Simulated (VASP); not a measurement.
# RuS with TPSS: from relaxation to properties, part 2 of 5

Wanted: the relaxed cell of RuS and its properties. The cell is invented: it takes the structure of COD entry 9008781, ZrS (space group 225 there), with some of its atoms replaced by other elements, volume scaled by an estimate. It may not be a known or stable phase.

VASP 6.6.1, plane waves and PAW; the level of theory is named at each step.

Still holding for the runs below: This run has no spin polarisation, although Ru can carry a moment. The k-mesh is coarse for a metal.

So far. Step 2 (Rough relaxation of the start cell): It ends with forces that vanish by symmetry and a pressure of -0.05 GPa. The relaxed cell has a = 4.907 Å (conventional setting).

**3. Full relaxation (TPSS)**

Level of this step: TPSS, no spin polarisation; plane waves and PAW (Ru_pv, S); invented cell (VASP).

Properties are meant for the cell that this level of theory prefers, so cell and atoms are relaxed first (ISIF = 3) until forces and stress are small; EDIFFG sets the threshold.

INCAR reads:

```
SYSTEM = RuS
PREC = Accurate
ENCUT = 400
EDIFF = 1E-06
NELM = 100
ISMEAR = -1
SIGMA = 0.05
LREAL = .FALSE.
ALGO = Normal
METAGGA = TPSS
LASPH = .TRUE.
NBANDS = 16
LORBIT = 11
LWAVE = .FALSE.
LCHARG = .FALSE.
IBRION = 2
NSW = 60
ISIF = 3
EDIFFG = -0.01
```

POSCAR reads:

```
RuS
1.0
    0.0000000000      2.4533534068      2.4533534068
    2.4533534068      0.0000000000      2.4533534068
    2.4533534068      2.4533534068      0.0000000000
Ru S
1 1
Direct
    0.0000000000      0.0000000000      0.0000000000
    0.5000000000      0.5000000000      0.5000000000
```

KPOINTS reads:

```
Automatic mesh
0
Gamma
7 7 7
0 0 0
```

The projector-augmented-wave data sets are Ru_pv and S (PBE family, release 64).

Run with:

```sh
> mpirun -np 1 vasp_std
```

The program printed:

```text
[banner, memory and clock lines left out]
running    1 mpi-ranks, on    1 nodes
 distrk:  each k-point on    1 cores,    1 groups
 distr:  one band on    1 cores,    1 groups

 POSCAR found type information on POSCAR RuS
 POSCAR found :  2 types and       2 ions
 [... a notice as in an earlier step ...]

 LDA part: xc-table for (None), standard interpolation
 POSCAR, INCAR and KPOINTS ok, starting setup
 FFT: planning ... GRIDC
 FFT: planning ... GRID_SOFT
 FFT: planning ... GRID
 WAVECAR not read
 entering main loop
       N       E                     dE             d eps       ncg     rms          rms(c)
DAV:   1     0.125719878410E+03    0.12572E+03   -0.10037E+04   656   0.102E+03
DAV:   2    -0.109416654310E+02   -0.13666E+03   -0.13329E+03   800   0.304E+02
DAV:   3    -0.137212511838E+02   -0.27796E+01   -0.27689E+01   744   0.469E+01
DAV:   4    -0.137358620380E+02   -0.14611E-01   -0.14608E-01   824   0.353E+00
DAV:   5    -0.137360065114E+02   -0.14447E-03   -0.14447E-03   744   0.326E-01    0.237E+01
DAV:   6    -0.265790942180E+02   -0.12843E+02   -0.25913E+01   672   0.483E+01    0.570E+00
DAV:   7    -0.263342975451E+02    0.24480E+00   -0.12632E+00   696   0.132E+01    0.283E+00
DAV:   8    -0.263155423535E+02    0.18755E-01   -0.56119E-02   752   0.203E+00    0.169E+00
DAV:   9    -0.263268771521E+02   -0.11335E-01   -0.62498E-02   736   0.225E+00    0.709E-01
DAV:  10    -0.263269760984E+02   -0.98946E-04   -0.13865E-03   792   0.306E-01    0.328E-01
DAV:  11    -0.263268047070E+02    0.17139E-03   -0.16530E-03   760   0.355E-01    0.675E-02
DAV:  12    -0.263268105913E+02   -0.58843E-05   -0.37184E-05   832   0.488E-02    0.743E-02
DAV:  13    -0.263268119497E+02   -0.13584E-05   -0.22384E-05   744   0.308E-02    0.123E-02
DAV:  14    -0.263268097499E+02    0.21998E-05   -0.27666E-06   728   0.153E-02    0.104E-02
DAV:  15    -0.263268100520E+02   -0.30205E-06   -0.19016E-07   352   0.308E-03
   1 F= -.26326810E+02 E0= -.26306059E+02  d E =-.263268E+02
 curvature:   0.00 expect dE= 0.000E+00 dE for cont linesearch  0.000E+00
 trial: gam= 0.00000 g(F)=  0.739E-61 g(S)=  0.620E-03 ort = 0.000E+00 (trialstep = 0.100E+01)
 search vector abs. value=  0.620E-03
 bond charge predicted
       N       E                     dE             d eps       ncg     rms          rms(c)
DAV:   1    -0.263392029883E+02   -0.12393E-01   -0.22371E-01   672   0.535E+00    0.908E-01
DAV:   2    -0.263299466745E+02    0.92563E-02   -0.60487E-02   656   0.265E+00    0.376E-01
DAV:   3    -0.263266007893E+02    0.33459E-02   -0.56424E-03   672   0.820E-01    0.156E-01
DAV:   4    -0.263266786906E+02   -0.77901E-04   -0.17445E-03   744   0.367E-01    0.760E-02
DAV:   5    -0.263267003819E+02   -0.21691E-04   -0.22832E-05   752   0.475E-02    0.578E-02
DAV:   6    -0.263267400953E+02   -0.39713E-04   -0.16014E-05   736   0.281E-02    0.762E-03
DAV:   7    -0.263267379554E+02    0.21399E-05   -0.71169E-07   688   0.755E-03    0.158E-03
DAV:   8    -0.263267374943E+02    0.46116E-06   -0.64285E-08   368   0.208E-03
   2 F= -.26326737E+02 E0= -.26306213E+02  d E =0.725577E-04
 trial-energy change:    0.000073  1 .order    0.000090   -0.000620    0.000801
 step:   0.4550(harm=  0.4364)  dis= 0.00000  next Energy=   -26.326953 (dE=-0.143E-03)
 bond charge predicted
       N       E                     dE             d eps       ncg     rms          rms(c)
DAV:   1    -0.263306902702E+02   -0.39523E-02   -0.66252E-02   672   0.293E+00    0.490E-01
DAV:   2    -0.263280765711E+02    0.26137E-02   -0.17999E-02   656   0.147E+00    0.213E-01
DAV:   3    -0.263269710837E+02    0.11055E-02   -0.18014E-03   688   0.462E-01    0.889E-02
DAV:   4    -0.263269670694E+02    0.40143E-05   -0.52431E-04   728   0.194E-01    0.407E-02
DAV:   5    -0.263269645401E+02    0.25294E-05   -0.68805E-06   776   0.242E-02    0.305E-02
DAV:   6    -0.263269528204E+02    0.11720E-04   -0.47315E-06   728   0.150E-02    0.356E-03
DAV:   7    -0.263269541429E+02   -0.13226E-05   -0.14761E-07   576   0.286E-03    0.694E-04
DAV:   8    -0.263269543376E+02   -0.19466E-06   -0.17021E-08   352   0.951E-04
   3 F= -.26326954E+02 E0= -.26306306E+02  d E =-.144286E-03
 curvature:  -0.22 expect dE=-0.479E-07 dE for cont linesearch -0.479E-07
 trial: gam= 0.00000 g(F)=  0.163E-59 g(S)=  0.220E-06 ort =-0.117E-04 (trialstep = 0.891E+00)
 search vector abs. value=  0.220E-06
 reached required accuracy - stopping structural energy minimisation
```

Wall time 2.5 min (1 MPI rank of AMD EPYC 7R43, shared host); peak memory 0.11 GiB.

OUTCAR, selected parts (step 3):

```text
  LATTYP: Found a face centered cubic cell.
 ALAT       =     4.9067068136

The static configuration has the point symmetry O_h .

 Found     20 irreducible k-points:

   k-points           NKPTS =     20   k-points in BZ     NKDIM =     20   number of bands    NBANDS=     16

   dimension x,y,z NGX =    24 NGY =   24 NGZ =   24
   dimension x,y,z NGXF=    48 NGYF=   48 NGZF=   48

   ENCUT  =  400.0 eV  29.40 Ry    5.42 a.u.   5.66  5.66  5.66*2*pi/ulx,y,z

   NELECT =      20.0000    total number of electrons

 E-fermi :  10.2214

 k-point     1 :       0.0000    0.0000    0.0000
  band No.  band energies     occupation
    ...
      8       8.1036      2.00000
      9       8.1036      2.00000
     10       8.1627      2.00000
     11       8.1627      2.00000
     12       8.1627      2.00000
     13      14.6506      0.00000
     14      20.4697      0.00000
     15      22.1392      0.00000
     16      22.4872      0.00000

 k-point     2 :       0.1429    0.0000    0.0000
  band No.  band energies     occupation
    ...
      8       8.0749      2.00000
      9       8.0749      2.00000
     10       8.8107      2.00000
     11      10.2035      1.17707
     12      10.2035      1.17707
     13      15.7538      0.00000
     14      19.7835      0.00000
     15      21.8570      0.00000
     16      21.8570      0.00000

  Total        0.0017429      0.0017429      0.0017429      0.0000000      0.0000000      0.0000000
  in kB        0.0948385      0.0948385      0.0948385      0.0000000      0.0000000      0.0000000
  external PRESSURE =       0.0948385 kB  Pullay stress =       0.0000000 kB

  energy-cutoff  :      400.00
  volume of cell :       29.44
      direct lattice vectors                 reciprocal lattice vectors
     0.000000000  2.450860998  2.450860998    -0.204009938  0.204009938  0.204009938
     2.450860998 -0.000000000  2.450860998     0.204009938 -0.204009938  0.204009938
     2.450860998  2.450860998  0.000000000     0.204009938  0.204009938 -0.204009938

 POSITION                                       TOTAL-FORCE (eV/Angst)
 -----------------------------------------------------------------------------------
      0.00000      0.00000      0.00000         0.000000      0.000000      0.000000
      2.45086      2.45086      2.45086        -0.000000      0.000000     -0.000000
 -----------------------------------------------------------------------------------
    total drift:                                0.000000     -0.000000     -0.000000

  FREE ENERGIE OF THE ION-ELECTRON SYSTEM (eV)
  ---------------------------------------------------
  free  energy   TOTEN  =       -26.3269543376 eV

  energy  without entropy=      -26.2856569607  energy(sigma->0) =      -26.30630565

 total charge
# of ion       s       p       d       tot
------------------------------------------
    1        0.248   6.160   6.132  12.541
    2        1.307   2.356   0.000   3.663
--------------------------------------------------
tot          1.555   8.516   6.132  16.204

[... 2 parts as in an earlier step ...]

[... 7 further parts left out ...]
```

CONTCAR:

```
RuS
   1.00000000000000
     0.0000000000000000    2.4508609976164184    2.4508609976164184
     2.4508609976164184   -0.0000000000000000    2.4508609976164184
     2.4508609976164184    2.4508609976164184    0.0000000000000000
  Ru              S
     1     1
Direct
     0.0000000000000000    0.0000000000000000    0.0000000000000000
     0.5000000000000000    0.5000000000000000    0.5000000000000000
```

Step by step:

```csv
step,energy less that of the first step (eV),largest force (eV/Å),pressure (GPa),volume (Å³)
1,0.0000,0.0000,-0.50,29.53
2,0.0001,0.0000,0.65,29.34
3,-0.0001,0.0000,0.01,29.44
```

```
conventional cell, symmetrised  before  after  change
                         a (Å)   4.907  4.902  -0.1 %
                         b (Å)   4.907  4.902  -0.1 %
                         c (Å)   4.907  4.902  -0.1 %
              volume (Å³/atom)   14.77  14.72  -0.3 %
```

The relaxed structure:

```xyz
2
Lattice="0.0000 2.4509 2.4509 2.4509 0.0000 2.4509 2.4509 2.4509 0.0000" Properties=species:S:1:pos:R:3 pbc="T T T"
Ru    0.0000    0.0000    0.0000
S     2.4509    2.4509    2.4509
```

Numbers from this step:

| Item | Value |
| --- | --- |
| irreducible k-points | 20 |
| free energy (TOTEN) | -26.33 eV |
| energy at zero smearing | -26.31 eV |
| Fermi energy | 10.22 eV |
| pressure | 0.009484 GPa |
| SCF cycles over all ionic steps | 31 |

It ends with forces that vanish by symmetry and a pressure of 0.01 GPa.

**4. Density, ELF and potential (TPSS)**

A single point on the relaxed cell gives a clean self-consistent state, with density, ELF and potential written out.

Edit INCAR of step 3 so:

```diff
@@ -14,6 +14,5 @@
 LWAVE = .FALSE.
-LCHARG = .FALSE.
-IBRION = 2
-NSW = 60
-ISIF = 3
-EDIFFG = -0.01
+LCHARG = .TRUE.
+ISIF = 2
+LELF = .TRUE.
+LVHAR = .TRUE.
```

POSCAR reads:

```
RuS
1.0
    0.0000000000      2.4508609976      2.4508609976
    2.4508609976      0.0000000000      2.4508609976
    2.4508609976      2.4508609976      0.0000000000
Ru S
1 1
Direct
    0.0000000000      0.0000000000      0.0000000000
    0.5000000000      0.5000000000      0.5000000000
```

KPOINTS is that of step 3.

Run with:

```sh
> mpirun -np 1 vasp_std
```

The program printed:

```text
[... set-up lines as in an earlier step ...]
 entering main loop
       N       E                     dE             d eps       ncg     rms          rms(c)
DAV:   1     0.130199872510E+03    0.13020E+03   -0.10350E+04   648   0.103E+03
DAV:   2    -0.107603929624E+02   -0.14096E+03   -0.13780E+03   832   0.309E+02
DAV:   3    -0.136975024433E+02   -0.29371E+01   -0.29198E+01   744   0.474E+01
DAV:   4    -0.137128923123E+02   -0.15390E-01   -0.15388E-01   824   0.366E+00
DAV:   5    -0.137130396185E+02   -0.14731E-03   -0.14731E-03   736   0.334E-01    0.239E+01
DAV:   6    -0.265773263474E+02   -0.12864E+02   -0.25915E+01   672   0.483E+01    0.571E+00
DAV:   7    -0.263343908957E+02    0.24294E+00   -0.12642E+00   688   0.132E+01    0.285E+00
DAV:   8    -0.263155970815E+02    0.18794E-01   -0.56281E-02   760   0.203E+00    0.169E+00
DAV:   9    -0.263269066020E+02   -0.11310E-01   -0.62035E-02   736   0.224E+00    0.710E-01
DAV:  10    -0.263269857970E+02   -0.79195E-04   -0.13783E-03   792   0.305E-01    0.330E-01
DAV:  11    -0.263268152366E+02    0.17056E-03   -0.16467E-03   776   0.355E-01    0.673E-02
DAV:  12    -0.263268209929E+02   -0.57562E-05   -0.37639E-05   832   0.492E-02    0.747E-02
DAV:  13    -0.263268223342E+02   -0.13414E-05   -0.22560E-05   736   0.309E-02    0.123E-02
DAV:  14    -0.263268201091E+02    0.22251E-05   -0.27851E-06   736   0.154E-02    0.105E-02
DAV:  15    -0.263268204155E+02   -0.30644E-06   -0.19147E-07   424   0.311E-03
   1 F= -.26326820E+02 E0= -.26306173E+02  d E =-.412955E-01
```

It took 89 s on 1 MPI rank; peak memory 0.1 GiB.

OUTCAR, selected parts (step 4):

```text
  LATTYP: Found a face centered cubic cell.
 ALAT       =     4.9017219952

The static configuration has the point symmetry O_h .

 Found     20 irreducible k-points:

   ENCUT  =  400.0 eV  29.40 Ry    5.42 a.u.   5.65  5.65  5.65*2*pi/ulx,y,z

   NELECT =      20.0000    total number of electrons

 E-fermi :  10.2214

 k-point     1 :       0.0000    0.0000    0.0000
  band No.  band energies     occupation
    ...
      8       8.1036      2.00000
      9       8.1036      2.00000
     10       8.1628      2.00000
     11       8.1628      2.00000
     12       8.1628      2.00000
     13      14.6507      0.00000
     14      20.4697      0.00000
     15      22.1393      0.00000
     16      22.4872      0.00000

 k-point     2 :       0.1429    0.0000    0.0000
  band No.  band energies     occupation
    ...
      8       8.0749      2.00000
      9       8.0749      2.00000
     10       8.8107      2.00000
     11      10.2035      1.17674
     12      10.2035      1.17674
     13      15.7537      0.00000
     14      19.7835      0.00000
     15      21.8569      0.00000
     16      21.8569      0.00000

  Total        0.0033895      0.0033895      0.0033895     -0.0000000     -0.0000000      0.0000000
  in kB        0.1844399      0.1844399      0.1844399     -0.0000000     -0.0000000      0.0000000
  external PRESSURE =       0.1844399 kB  Pullay stress =       0.0000000 kB

  energy-cutoff  :      400.00
  volume of cell :       29.44
      direct lattice vectors                 reciprocal lattice vectors
     0.000000000  2.450860998  2.450860998    -0.204009938  0.204009938  0.204009938
     2.450860998  0.000000000  2.450860998     0.204009938 -0.204009938  0.204009938
     2.450860998  2.450860998  0.000000000     0.204009938  0.204009938 -0.204009938

 POSITION                                       TOTAL-FORCE (eV/Angst)
 -----------------------------------------------------------------------------------
      0.00000      0.00000      0.00000        -0.000000      0.000000      0.000000
      2.45086      2.45086      2.45086         0.000000      0.000000      0.000000
 -----------------------------------------------------------------------------------
    total drift:                                0.000000     -0.000000     -0.000000

  FREE ENERGIE OF THE ION-ELECTRON SYSTEM (eV)
  ---------------------------------------------------
  free  energy   TOTEN  =       -26.3268204155 eV

  energy  without entropy=      -26.2855249040  energy(sigma->0) =      -26.30617266

[... 8 parts as in an earlier step ...]

[... 3 further parts left out ...]
```

Numbers from this step:

| Item | Value |
| --- | --- |
| SCF cycles | 15 |
| pressure | 0.01844 GPa |

Valence electrons inside each PAW sphere by angular momentum. Sphere charges, by row:

| atom | s (e) | p (e) | d (e) | tot (e) |
| --- | --- | --- | --- | --- |
| Ru1 | 0.248 | 6.16 | 6.132 | 12.54 |
| S2 | 1.307 | 2.356 | 0 | 3.663 |

Valence density in the ac plane of the conventional cell at fractional y = 0.000, with atoms of Ru and S within 0.2 Å of it. It is the smooth field of the valence electrons, not physical close to the nuclei.

Values in e/Å³, 14 rows by 14 columns, each cell a mean:
```
7.3 4.9 1.4 0.5 0.6 1.0 0.8 0.5 1.0 0.9 0.5 0.7 3.0 6.6
3.4 2.2 0.7 0.3 0.4 0.8 1.0 1.1 0.9 0.6 0.3 0.4 1.4 3.0
0.8 0.6 0.3 0.2 0.2 0.4 0.6 0.7 0.5 0.3 0.2 0.2 0.4 0.7
0.5 0.4 0.3 0.2 0.2 0.3 0.5 0.5 0.4 0.2 0.2 0.2 0.3 0.5
0.9 0.7 0.4 0.3 0.3 0.7 1.4 1.6 1.1 0.4 0.2 0.3 0.6 0.9
1.0 1.0 0.7 0.4 0.6 2.2 4.9 5.4 3.6 1.1 0.4 0.5 0.9 1.0
0.1 1.0 0.9 0.5 0.8 3.4 7.3 7.9 5.4 1.6 0.5 0.7 1.1 0.5
0.5 1.0 0.9 0.5 0.7 3.0 6.6 7.3 4.9 1.4 0.5 0.6 1.0 0.8
1.1 0.9 0.6 0.3 0.4 1.4 3.0 3.4 2.2 0.7 0.3 0.4 0.8 1.0
0.7 0.5 0.3 0.2 0.2 0.4 0.7 0.8 0.6 0.3 0.2 0.2 0.4 0.6
0.5 0.4 0.2 0.2 0.2 0.3 0.5 0.5 0.4 0.3 0.2 0.2 0.3 0.5
1.6 1.1 0.4 0.2 0.3 0.6 0.9 0.9 0.7 0.4 0.3 0.3 0.7 1.4
5.4 3.6 1.1 0.4 0.5 0.9 1.0 1.0 1.0 0.7 0.4 0.6 2.2 4.9
7.9 5.4 1.6 0.5 0.7 1.1 0.5 0.1 1.0 0.9 0.5 0.8 3.4 7.3
```
Columns run along a (4.9 Å), rows up along c (4.9 Å), edges of the conventional cell, whose origin can differ from the input's. Atoms in or near the plane, at fractional coordinates: Ru at (0.00, 0.00), Ru at (0.50, 0.50), S at (0.50, 0.00), S at (0.00, 0.50).

ELF in the ac plane of the conventional cell at fractional y = 0.000, with atoms of Ru and S within 0.2 Å of it. It is the smooth field of the valence electrons, not physical close to the nuclei.

Ten even steps from '0' (0.05) to '9' (0.81), each cell a mean:
```
14338976995242
34326999983244
22113688742122
54311233211235
99631332321489
89942442432799
48952310223896
69952421433897
99832443432699
87421222211368
32112355431123
23214899963133
24327998994244
02238964895231
```
Columns run along a (4.9 Å), rows up along c (4.9 Å), edges of the conventional cell, whose origin can differ from the input's. Atoms in or near the plane, at fractional coordinates: Ru at (0.00, 0.00), Ru at (0.50, 0.50), S at (0.50, 0.00), S at (0.00, 0.50).

Electrostatic potential energy in the ac plane of the conventional cell at fractional y = 0.000, with atoms of Ru and S within 0.2 Å of it. With pseudopotentials it is smooth inside the atoms' cores, unlike the true potential.

Ten even steps from '_' (-89 eV) to '@' (1 eV), each cell a mean:
```
::--**@@@@++____::##@@##==--
==++%%@@@@%%++==**@@@@@@**==
##%%@@@@@@@@@@%%@@@@@@@@@@##
@@@@@@@@@@@@@@%%@@@@@@@@@@@@
##%%@@@@@@%%****##@@@@@@@@##
..==%%@@%%++----==##@@@@**::
__..##@@##==::::--**%%%%==__
__::##@@##==--::--**@@@@++__
==**@@@@@@**====++%%@@@@%%++
%%@@@@@@@@@@####%%@@@@@@@@@@
%%@@@@@@@@@@@@@@@@@@@@@@@@@@
**##@@@@@@@@####%%@@@@@@%%**
--==##@@@@**::..==%%@@%%++--
::--**%%%%==____..##@@##==::
```
Columns run along a (4.9 Å; values clipped at the 3rd and 97th percentile), rows up along c (4.9 Å), edges of the conventional cell, whose origin can differ from the input's. Atoms in or near the plane, at fractional coordinates: Ru at (0.00, 0.00), Ru at (0.50, 0.50), S at (0.50, 0.00), S at (0.00, 0.50).

In this run the pressure is 0.02 GPa, small enough to go on.

(Continued in part 3 of 5.)

[Lines on the potential files, build, host, timing and source positions are cut from VASP's logs without a mark.]

[Logs are printed without paths, hosts, clocks, repeated set-up lines and the standing remarks that a program may print on its own settings, such as how far it seeks lower states.]

[Hosts, paths, dates, database ids (printed as entryN), source tags and the programs' standing remarks are cut or masked in the printed files.]

[A measured line is paired with the nearest computed mode of its activity, which favours agreement.]

[In band tables of VASP the shares of atoms and orbitals are scaled to a sum of 1 inside the atoms' spheres.]
